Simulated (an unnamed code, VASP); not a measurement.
# AlCo: VASP beside the unnamed code, part 2 of 2

Wanted: the spread between two codes on one cell, functional and k mesh. The structure shown is the end of the unnamed-code relaxation below.

VASP 6.6.1 and the unnamed code.

So far. Step 3 (VASP: single point, PBEsol, pair 1): The run ends at a pressure of -9.99 GPa.

## (6) VASP: single point, PBEsol, pair 2

Level of this step: PBEsol, no spin polarisation; plane waves and PAW (Al, Co) (VASP).

The same cell, functional, mesh and smearing now go to VASP, with its own data sets.

The input, INCAR:

```
SYSTEM = AlCo
PREC = Accurate
ENCUT = 600
EDIFF = 1E-06
NELM = 120
ISMEAR = 1
SIGMA = 0.2
LREAL = .FALSE.
ALGO = Normal
GGA = PS
NBANDS = 12
LASPH = .TRUE.
LORBIT = 11
LWAVE = .FALSE.
LCHARG = .FALSE.
ISIF = 2
GGA_COMPAT = .FALSE.
KPAR = 2
```

The input, POSCAR:

```
AlCo
1.0
    2.7690345474      0.0597139760      0.0597139760
    0.0597139760      2.7690345474      0.0597139760
    0.0597139760      0.0597139760      2.7690345474
Al Co
1 1
Direct
    0.0000000000      0.0000000000      0.0000000000
    0.5000000000      0.5000000000      0.5000000000
```

The input, KPOINTS:

```
Automatic mesh
0
Gamma
16 16 16
0 0 0
```

PAW data sets: Al and Co (PBE family, release 64).

On the command line:

```bash
$ mpirun -np 2 vasp_std
```

Numbers of over 12 decimals in the logs are rounded to 6 here.

What it wrote:

```text
[banner, memory and clock lines left out]
running    2 mpi-ranks, on    1 nodes
[...]
[... a notice as in an earlier step ...]

 LDA part: xc-table for (Slater+PW92), standard interpolation
 POSCAR, INCAR and KPOINTS ok, starting setup
[...]
entering main loop
       N       E                     dE             d eps       ncg     rms          rms(c)
DAV:   1     0.408898928558E+02    0.40890E+02   -0.58975E+03 10076   0.122E+03
DAV:   2    -0.130717979410E+02   -0.53962E+02   -0.49869E+02 10348   0.196E+02
DAV:   3    -0.148676135921E+02   -0.17958E+01   -0.17822E+01 11924   0.420E+01
DAV:   4    -0.148948951581E+02   -0.27282E-01   -0.27273E-01 11324   0.469E+00
[...]
DAV:  10    -0.129702886786E+02    0.41571E-03   -0.48273E-04 12036   0.220E-01    0.162E-01
DAV:  11    -0.129702629801E+02    0.25699E-04   -0.24289E-05 12168   0.399E-02    0.998E-03
DAV:  12    -0.129702623635E+02    0.61658E-06   -0.33661E-06 11360   0.216E-02
   1 F= -.12970262E+02 E0= -.12971028E+02  d E =0.229620E-02
```

Hardware: 2 MPI ranks of Intel Xeon Platinum 8259CL at 2.50GHz (Skylake/Cascade Lake), shared host.

Parts of OUTCAR (step 6):

```text
  Total        1.8329876      1.8329876      1.8329876     -0.9049596     -0.9049596     -0.9049596
  in kB      138.5104624    138.5104624    138.5104624    -68.3836484    -68.3836484    -68.3836484
  external PRESSURE =     138.5104624 kB  Pullay stress =       0.0000000 kB

 POSITION                                       TOTAL-FORCE (eV/Angst)
 -----------------------------------------------------------------------------------
      0.00000      0.00000      0.00000        -0.000000     -0.000000      0.000000
      1.44423      1.44423      1.44423         0.000000      0.000000      0.000000
 -----------------------------------------------------------------------------------
    total drift:                                0.000000      0.000000     -0.000000

  FREE ENERGIE OF THE ION-ELECTRON SYSTEM (eV)
  ---------------------------------------------------
  free  energy   TOTEN  =       -12.9702623635 eV

  energy  without entropy=      -12.9725585675  energy(sigma->0) =      -12.97102776

[... 1 part as in an earlier step ...]

[... 2 further parts left out ...]
[key lines of the parts left out:]
E-fermi :  11.6774
```

The run ends at a pressure of 13.85 GPa.

## (7) Differences

What differs besides the data sets and the points named for the pairs above, as far as they apply: the data sets hold 20 valence electrons in the unnamed code (on its PAW soft_1 files) and 12 in VASP. Total energies have different zeros and are not compared.

Both answers:

| quantity | unnamed code | VASP | difference |
| --- | --- | --- | --- |
| pressure (GPa) | 13.70 | 13.85 | -0.15 |

## (8) the unnamed code: relaxation, PBEsol

This run makes the geometry at which the two programs are then compared. The cell compared in this pair holds 21.50 Å³, against 21.20 Å³ for the pair before.

The structure compared here is the end of the unnamed-code relaxation.

The input, input.yaml:

```yaml
crystal:
  lattice:
    - [2.7755294926, 0.0379868319, 0.0379868319]
    - [0.0379868319, 2.7755294926, 0.0379868319]
    - [0.0379868319, 0.0379868319, 2.7755294926]
  atoms:
    - { symbol: Al, position: [0.0, 0.0, 0.0] }
    - { symbol: Co, position: [0.5, 0.5, 0.5] }
  conventional_axes: [[1, -1, 0], [0, 1, -1], [1, 1, 1]]
kpoints:
  mp_grid: { grid: [16, 16, 16] }
hamiltonian:
  xc: pbesol
  pseudopotentials: { kind: paw, paw: { folder: soft_1 }, xc_functional: pbe }
scf:
  occupations: { method: methfessel_paxton, width: 0.2 }
output:
  forces: true
  stress: true
  eigenvalues: true
relax:
  adjacent_minimum: "off"
  f_tol: 0.001
  max_steps: 60
  cell: { stress_tol: 0.01, fix: [a, b, gamma] }
```

On the command line:

```bash
$ dft run input.yaml --threads 4 --pin off --max-ram 10240MiB --backend cpu --events-out ev --progress --plain --runs-dir out
```

What it wrote:

```text
[...]
Crystal: 2 atoms, lattice volume = 21.370 Å³
Basis set: ecut = 420 eV, 431 PW (Γ), exchange–correlation on 40×40×40 points (8 copies of the dense FFT grid, shifted against one another)
Bands: 14, of which v1, the nominal top of the filled ones, is band 10 counted from 1 (9 counted from 0)
Symmetry: 12 space group operations
[...]
k-points: 417 of 4096
[...]
k-point 416: bands = [... 6 lower, 11.4126, 15.4179, 15.4179, 17.4166, 18.2482, 18.2482, 20.6002, 21.0089]
--- Relaxed structure (4 steps of the walk, 4 accepted, 1 SCFs on fresh bases) ---
[...]
cell:  # Å, volume = 21.4994 Å³
    - [2.781306, 0.043763, 0.043763]
    - [0.043763, 2.781306, 0.043763]
    - [0.043763, 0.043763, 2.781306]
  atoms:
    - { symbol: Al, position: [0, 0, 0] }
    - { symbol: Co, position: [0.500000, 0.500000, 0.5] }
[key lines of the parts left out:]
SCF converged after 5 iterations
Free energy (F): -5618.717880 eV
Fermi energy:    15.667542 eV
P = ⅓ Tr σ = 9.9502 GPa (99.502 kbar)
```

Elapsed: 8 s, on 4 threads of Arm Neoverse V2, shared host; peak memory 0.42 GiB.

## (9) VASP: single point, PBEsol, pair 3

The same cell, functional, mesh and smearing now go to VASP, with its own data sets.

INCAR is that of step 6.

The input, POSCAR:

```
AlCo
1.0
    2.7813059832      0.0437633225      0.0437633225
    0.0437633225      2.7813059832      0.0437633225
    0.0437633225      0.0437633225      2.7813059832
Al Co
1 1
Direct
    0.0000000000      0.0000000000      0.0000000000
    0.5000000000      0.5000000000      0.5000000000
```

KPOINTS is that of step 6.

On the command line:

```bash
$ mpirun -np 2 vasp_std
```

What it wrote:

```text
[... set-up lines as in an earlier step ...]
 entering main loop
       N       E                     dE             d eps       ncg     rms          rms(c)
DAV:   1     0.400912776805E+02    0.40091E+02   -0.58618E+03 10076   0.120E+03
DAV:   2    -0.131315516442E+02   -0.53223E+02   -0.49029E+02 10292   0.195E+02
DAV:   3    -0.149218261551E+02   -0.17903E+01   -0.17733E+01 11972   0.418E+01
DAV:   4    -0.149496463277E+02   -0.27820E-01   -0.27811E-01 11320   0.469E+00
[...]
DAV:  10    -0.130194470095E+02    0.44836E-03   -0.45004E-04 11784   0.200E-01    0.157E-01
DAV:  11    -0.130194219862E+02    0.25023E-04   -0.23845E-05 12432   0.404E-02    0.753E-03
DAV:  12    -0.130194214364E+02    0.54978E-06   -0.25570E-06 10616   0.182E-02
   1 F= -.13019421E+02 E0= -.13020158E+02  d E =0.220824E-02
```

Parts of OUTCAR (step 9):

```text
  Total        1.3537000      1.3537000      1.3537000     -0.6666505     -0.6666505     -0.6666505
  in kB      100.8802166    100.8802166    100.8802166    -49.6800202    -49.6800202    -49.6800202
  external PRESSURE =     100.8802166 kB  Pullay stress =       0.0000000 kB

 POSITION                                       TOTAL-FORCE (eV/Angst)
 -----------------------------------------------------------------------------------
      0.00000      0.00000      0.00000         0.000000      0.000000      0.000000
      1.43442      1.43442      1.43442        -0.000000     -0.000000     -0.000000
 -----------------------------------------------------------------------------------
    total drift:                                0.000000     -0.000000     -0.000000

  FREE ENERGIE OF THE ION-ELECTRON SYSTEM (eV)
  ---------------------------------------------------
  free  energy   TOTEN  =       -13.0194214364 eV

  energy  without entropy=      -13.0216296792  energy(sigma->0) =      -13.02015752

[... 1 part as in an earlier step ...]

[... 2 further parts left out ...]
[key lines of the parts left out:]
E-fermi :  11.4794
```

The run ends at a pressure of 10.09 GPa.

## (10) Differences

What differs besides the data sets and the points named for the pairs above, as far as they apply: the data sets hold 20 valence electrons in the unnamed code (on its PAW soft_1 files) and 12 in VASP. Total energies have different zeros and are not compared.

Both answers:

| quantity | unnamed code | VASP | difference |
| --- | --- | --- | --- |
| pressure (GPa) | 9.95 | 10.09 | -0.14 |

## (11) Summary of results

* difference in pressure (single point, PBEsol, pair 1): -0.094 GPa
* difference in pressure (single point, PBEsol, pair 2): -0.15 GPa
* difference in pressure (single point, PBEsol, pair 3): -0.14 GPa

In words: The difference in pressure is -0.15 GPa (single point, PBEsol, pair 2), within the 1 GPa picked in this series as the mark of a large difference. The data sets hold unlike numbers of valence electrons (20 in the unnamed code and 12 in VASP), so part of the differences may come from the potentials. 5 further pairs of this series are not shown here. Such differences can come from data sets, numerical settings and the points named under the comparisons, not from the functional's error against experiment.

[Lines on the potential files, build, host, timing and source positions are cut from VASP's logs without a mark.]

[Logs are printed without paths, hosts, clocks, repeated set-up lines and the standing remarks that a program may print on its own settings, such as how far it seeks lower states.]

[Hosts, paths, dates, database ids (printed as entryN), source tags and the programs' standing remarks are cut or masked in the printed files.]

[VASP runs that did not converge can be left out without a line of their own.]
